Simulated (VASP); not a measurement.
# BPd2 (Pnnm) in VASP: notebook

Runs on BPd2. Level: PBEsol. Tasks: single point.

Program: VASP 6.6.1. These are calculated values, not measurements. Logs are shortened: lines on timing, memory, paths and dates and some standing lists are left out, and cuts for length are marked.

## (1) The cell of the first run

The structure is orthorhombic, space group Pnnm (No. 58). Conventional cell: a = 4.701 Å, b = 5.081 Å, c = 3.117 Å, α = 90.00°, β = 90.00°, γ = 90.00°. B (site symmetry 2/m) has 6 Pd at 2.10 to 2.12 Å within 2.8 Å. Pd (site symmetry m) has 3 B at 2.10 to 2.12 Å and 12 Pd at 2.81 to 3.12 Å within 3.2 Å.

## (2) Single point, PBEsol

Contents of INCAR:

```
SYSTEM = BPd2
PREC = Accurate
ENCUT = 500
EDIFF = 1E-6
ISMEAR = 0
SIGMA = 0.1
LREAL = .FALSE.
LASPH = .TRUE.
NELM = 120
ALGO = Normal
ISIF = 2
LWAVE = .FALSE.
LCHARG = .TRUE.
GGA = PS
LELF = .TRUE.
LVHAR = .TRUE.
NBANDS = 32
GGA_COMPAT = .FALSE.
```

Contents of KPOINTS:

```
regular mesh
0
G
  8 8 12
  0 0 0
```

Contents of POSCAR:

```
BPd2
1.0
    4.7009025780      0.0000000000      0.0000000000
    0.0000000000      5.0814531457      0.0000000000
    0.0000000000      0.0000000000      3.1168925782
B Pd
2 4
Direct
    0.0000000000      0.0000000000      0.0000000000
    0.5000000000      0.5000000000      0.5000000000
    0.2527231394      0.3445943738      0.0000000000
    0.7472768606      0.6554056262      0.0000000000
    0.7527231394      0.1554056262      0.5000000000
    0.2472768606      0.8445943738      0.5000000000
```

Potentials or basis: VASP PAW PBE potentials, release 64 (B, Pd).

The run is started by

```
$ cat potpaw_PBE.64/B/POTCAR potpaw_PBE.64/Pd/POTCAR > POTCAR
$ mpirun -np 1 vasp_std > vasp.out
```

OUTCAR:

```text
SYSTEM = BPd2
   PREC = Accurate
   ENCUT = 500
   EDIFF = 1E-6
   ISMEAR = 0
   LREAL = .FALSE.
   LASPH = .TRUE.
   NELM = 120
   ISIF = 2
   GGA = PS

 ion  position               nearest neighbor table
   1  0.000  0.000  0.000-   5 2.10   6 2.10   5 2.10   6 2.10   3 2.12   4 2.12
   2  0.500  0.500  0.500-   3 2.10   4 2.10   3 2.10   4 2.10   5 2.12   6 2.12
   3  0.253  0.345  0.000-   2 2.10   2 2.10   1 2.12   4 2.81   4 2.85   5 2.98   5 2.98   5 2.98
                             5 2.98   6 2.98   6 2.98   6 2.98   6 2.98
   4  0.747  0.655  0.000-   2 2.10   2 2.10   1 2.12   3 2.81   3 2.85   6 2.98   6 2.98   6 2.98
                             6 2.98   5 2.98   5 2.98   5 2.98   5 2.98
   5  0.753  0.155  0.500-   1 2.10   1 2.10   2 2.12   6 2.81   6 2.85   3 2.98   3 2.98   3 2.98
                             3 2.98   4 2.98   4 2.98   4 2.98   4 2.98
   6  0.247  0.845  0.500-   1 2.10   1 2.10   2 2.12   5 2.81   5 2.85   4 2.98   4 2.98   4 2.98
                             4 2.98   3 2.98   3 2.98   3 2.98   3 2.98

  LATTYP: Found a simple orthorhombic cell.
 ALAT       =     3.1168925782
 B/A-ratio  =     1.5082016656
 C/A-ratio  =     1.6302946021

  Lattice vectors:

 A1 = (   0.0000000000,   0.0000000000,   3.1168925782)
 A2 = (   4.7009025780,   0.0000000000,   0.0000000000)
 A3 = (   0.0000000000,   5.0814531457,   0.0000000000)

Analysis of symmetry for initial positions (statically):
=====================================================================
 Subroutine PRICEL returns:
 Original cell was already a primitive cell.

 Routine SETGRP: Setting up the symmetry group for a
 simple orthorhombic supercell.

 Subroutine GETGRP returns: Found  8 space group operations
 (whereof  4 operations were pure point group operations)
 out of a pool of  8 trial point group operations.

The static configuration has the point symmetry C_2h.
 The point group associated with its full space group is D_2h.

Analysis of symmetry for dynamics (positions and initial velocities):
=====================================================================
 Subroutine PRICEL returns:
 Original cell was already a primitive cell.

 Routine SETGRP: Setting up the symmetry group for a
 simple orthorhombic supercell.

 Subroutine GETGRP returns: Found  8 space group operations
 (whereof  4 operations were pure point group operations)
 out of a pool of  8 trial point group operations.

The dynamic configuration has the point symmetry C_2h.
 The point group associated with its full space group is D_2h.

 Subroutine INISYM returns: Found  8 space group operations
 (whereof  4 operations are pure point group operations),
[... 110 lines left out ...]
   ISIF   =      2    stress and relaxation
   ISYM   =      2    0-nonsym 1-usesym 2-fastsym
   POTIM  = 0.5000    time-step for ionic-motion
   TEBEG  =    0.0;   TEEND  =   0.0 temperature during run
   PSTRESS=    0.0 pullay stress
   NELECT =      46.0000    total number of electrons
   NUPDOWN=      -1.0000    fix difference up-down
   EMIN   =  10.00;   EMAX   =-10.00  energy-range for DOS
   EFERMI =   0.00;   METHOD = LEGACY
   ISMEAR =     0;   SIGMA  =   0.10  broadening in eV -4-tet -1-fermi 0-gaus
   EFERMI_NEDOS =   21; number of points for ismear=-14 and -15
   IALGO  =     38    algorithm
   IMIX   =      4    mixing-type and parameters
     AMIX     =   0.40;   BMIX     =  1.00
     AMIX_MAG =   1.60;   BMIX_MAG =  1.00
  volume/ion in A,a.u.               =      12.41        83.74
  Fermi-wavevector in a.u.,A,eV,Ry     =   1.394324  2.634891 26.451631  1.944140
  Thomas-Fermi vector in A             =   2.517884
   LORBIT       =      0    0 simple, 1 ext, 2 COOP (PROOUT), +10 PAW based schemes
   GGA     = PS    functional components
   LHFCALC =     F    Hartree Fock is set to
   AEXX    =    0.0000 exact exchange contribution
   IVDW    =     0    specifies the selected vdW correction
   LEPSILON=     F    determine dielectric tensor
   LRPA    =     F    only Hartree local field effects (RPA)
 non-spin polarized calculation
 Gauss-broadening in eV      SIGMA  =   0.10
  energy-cutoff  :      500.00
  volume of cell :       74.45
 maximum number of plane-waves:      1910
 NGX is ok and might be reduce to    36
   NGX = 17   NGY = 19   NGZ = 11

 number of electron      46.0000022 magnetization

 Free energy of the ion-electron system (eV)
  ---------------------------------------------------
  ext. energy  EPLUGINS =         0.00000000
  ---------------------------------------------------
  free energy    TOTEN  =       -39.68347881 eV

  energy without entropy =      -39.67514111  energy(sigma->0) =      -39.67930996

 E-fermi :   9.4721     XC(G=0): -12.9479

 val. band max:        9.4574489617   @ k =   0.2500   0.3750   0.0833
 cond. band min:       9.4814784784   @ k =   0.0000   0.3750   0.5000
 fundamental gap:      0.0240295167
 Fermi energy:         9.4720546291

 k-point     1 :       0.0000    0.0000    0.0000
  band No.  band energies     occupation
      1      -1.3545      2.00000
      2       1.4360      2.00000
      3       2.5701      2.00000
      4       3.0367      2.00000
      5       3.2836      2.00000
      6       4.0552      2.00000
[... 829 lines left out ...]
     31      18.1599      0.00000
     32      18.1599      0.00000

 [... further k-points ...]

------------------------ aborting loop because EDIFF is reached ----------------------------------------

  FORCE on cell =-STRESS in cart. coord.  units (eV):
  Direction    XX          YY          ZZ          XY          YZ          ZX
  --------------------------------------------------------------------------------------
  -------------------------------------------------------------------------------------
  Total        0.0857772      0.0950832      0.1301556     -0.0000000      0.0000000      0.0000000
  in kB        1.8458290      2.0460841      2.8008025     -0.0000000      0.0000000      0.0000000
  external PRESSURE =       2.2309052 kB  Pullay stress =       0.0000000 kB

 VOLUME and BASIS-vectors are now :
 -----------------------------------------------------------------------------
  energy-cutoff  :      500.00
  volume of cell :       74.45
      direct lattice vectors                 reciprocal lattice vectors
     4.700902578  0.000000000  0.000000000     0.212725106  0.000000000  0.000000000
     0.000000000  5.081453146  0.000000000     0.000000000  0.196794100  0.000000000
     0.000000000  0.000000000  3.116892578     0.000000000  0.000000000  0.320832359

 POSITION                                       TOTAL-FORCE (eV/Angst)
 -----------------------------------------------------------------------------------
      0.00000      0.00000      0.00000         0.000000      0.000000      0.000000
      2.35045      2.54073      1.55845         0.000000      0.000000      0.000000
      1.18803      1.75104      0.00000        -0.009086      0.005396      0.000000
      3.51288      3.33041      0.00000         0.009086     -0.005396      0.000000
      3.53848      0.78969      1.55845        -0.009086     -0.005396      0.000000
      1.16242      4.29177      1.55845         0.009086      0.005396     -0.000000
 -----------------------------------------------------------------------------------
    total drift:                                0.000000      0.000000      0.000000

  FREE ENERGIE OF THE ION-ELECTRON SYSTEM (eV)
  ---------------------------------------------------
  free  energy   TOTEN  =       -39.6834788056 eV

  energy  without entropy=      -39.6751411082  energy(sigma->0) =      -39.67930996
```

OSZICAR:

```text
N       E                     dE             d eps       ncg     rms          rms(c)
DAV:   1     0.275225028986E+03    0.27523E+03   -0.22777E+04 11200   0.137E+03
DAV:   2    -0.344409743473E+02   -0.30967E+03   -0.28965E+03 12224   0.313E+02
DAV:   3    -0.438565866397E+02   -0.94156E+01   -0.92612E+01 13248   0.580E+01
DAV:   4    -0.439411351597E+02   -0.84549E-01   -0.84511E-01 12576   0.537E+00
DAV:   5    -0.439423924120E+02   -0.12573E-02   -0.12572E-02 13576   0.698E-01    0.257E+01
DAV:   6    -0.399651265805E+02    0.39773E+01   -0.15778E+01 12688   0.314E+01    0.718E+00
DAV:   7    -0.397371386167E+02    0.22799E+00   -0.17661E+00 12160   0.107E+01    0.546E+00
DAV:   8    -0.396891296807E+02    0.48009E-01   -0.59443E-02 12856   0.134E+00    0.103E+00
DAV:   9    -0.396834035044E+02    0.57262E-02   -0.13896E-02 12872   0.946E-01    0.114E-01
DAV:  10    -0.396834951878E+02   -0.91683E-04   -0.93123E-04 12792   0.184E-01    0.513E-02
DAV:  11    -0.396834801264E+02    0.15061E-04   -0.15850E-05 13864   0.242E-02    0.928E-03
DAV:  12    -0.396834787074E+02    0.14190E-05   -0.23698E-06 10456   0.807E-03    0.232E-03
DAV:  13    -0.396834788056E+02   -0.98185E-07   -0.15651E-07  7112   0.253E-03
   1 F= -.39683479E+02 E0= -.39679310E+02  d E =-.833770E-02
```

stdout:

```text
POSCAR found type information on POSCAR B Pd
 POSCAR found :  2 types and       6 ions
 scaLAPACK will be used
 -----------------------------------------------------------------------------
|                                                                             |
|                                                                             |
|     You enforced a specific xc type in the INCAR file but a different       |
|     I HOPE YOU KNOW WHAT YOU ARE DOING!                                     |
|                                                                             |
 -----------------------------------------------------------------------------

 LDA part: xc-table for (Slater+PW92), standard interpolation
 POSCAR, INCAR and KPOINTS ok, starting setup
 FFT: planning ... GRIDC
 FFT: planning ... GRID_SOFT
 FFT: planning ... GRID
 WAVECAR not read
 entering main loop
```

Run time: 7.6 min. Hardware: 1 thread of Oxide Virtual Turin-like, shared host; peak memory 0.37 GiB.

Results:

- Free energy: -39.6835 eV
- Pressure: 0.2 GPa
- Largest force: 0.011 eV/Å
- Band gap on the k mesh: zero (bands 23 and 24 overlap by 3.11 eV)

Forces on the atoms (eV/Å):
```
B    0.000  0.000  0.000
B    0.000  0.000  0.000
Pd  -0.009  0.005  0.000
Pd   0.009 -0.005  0.000
Pd  -0.009 -0.005  0.000
Pd   0.009  0.005  0.000
```

Caveat: the PAW data sets were made with another functional, which shifts forces and pressure a little.

[end of part 1 of 2]

The gap in the log of VASP goes by the Fermi energy; the results here count the filled bands.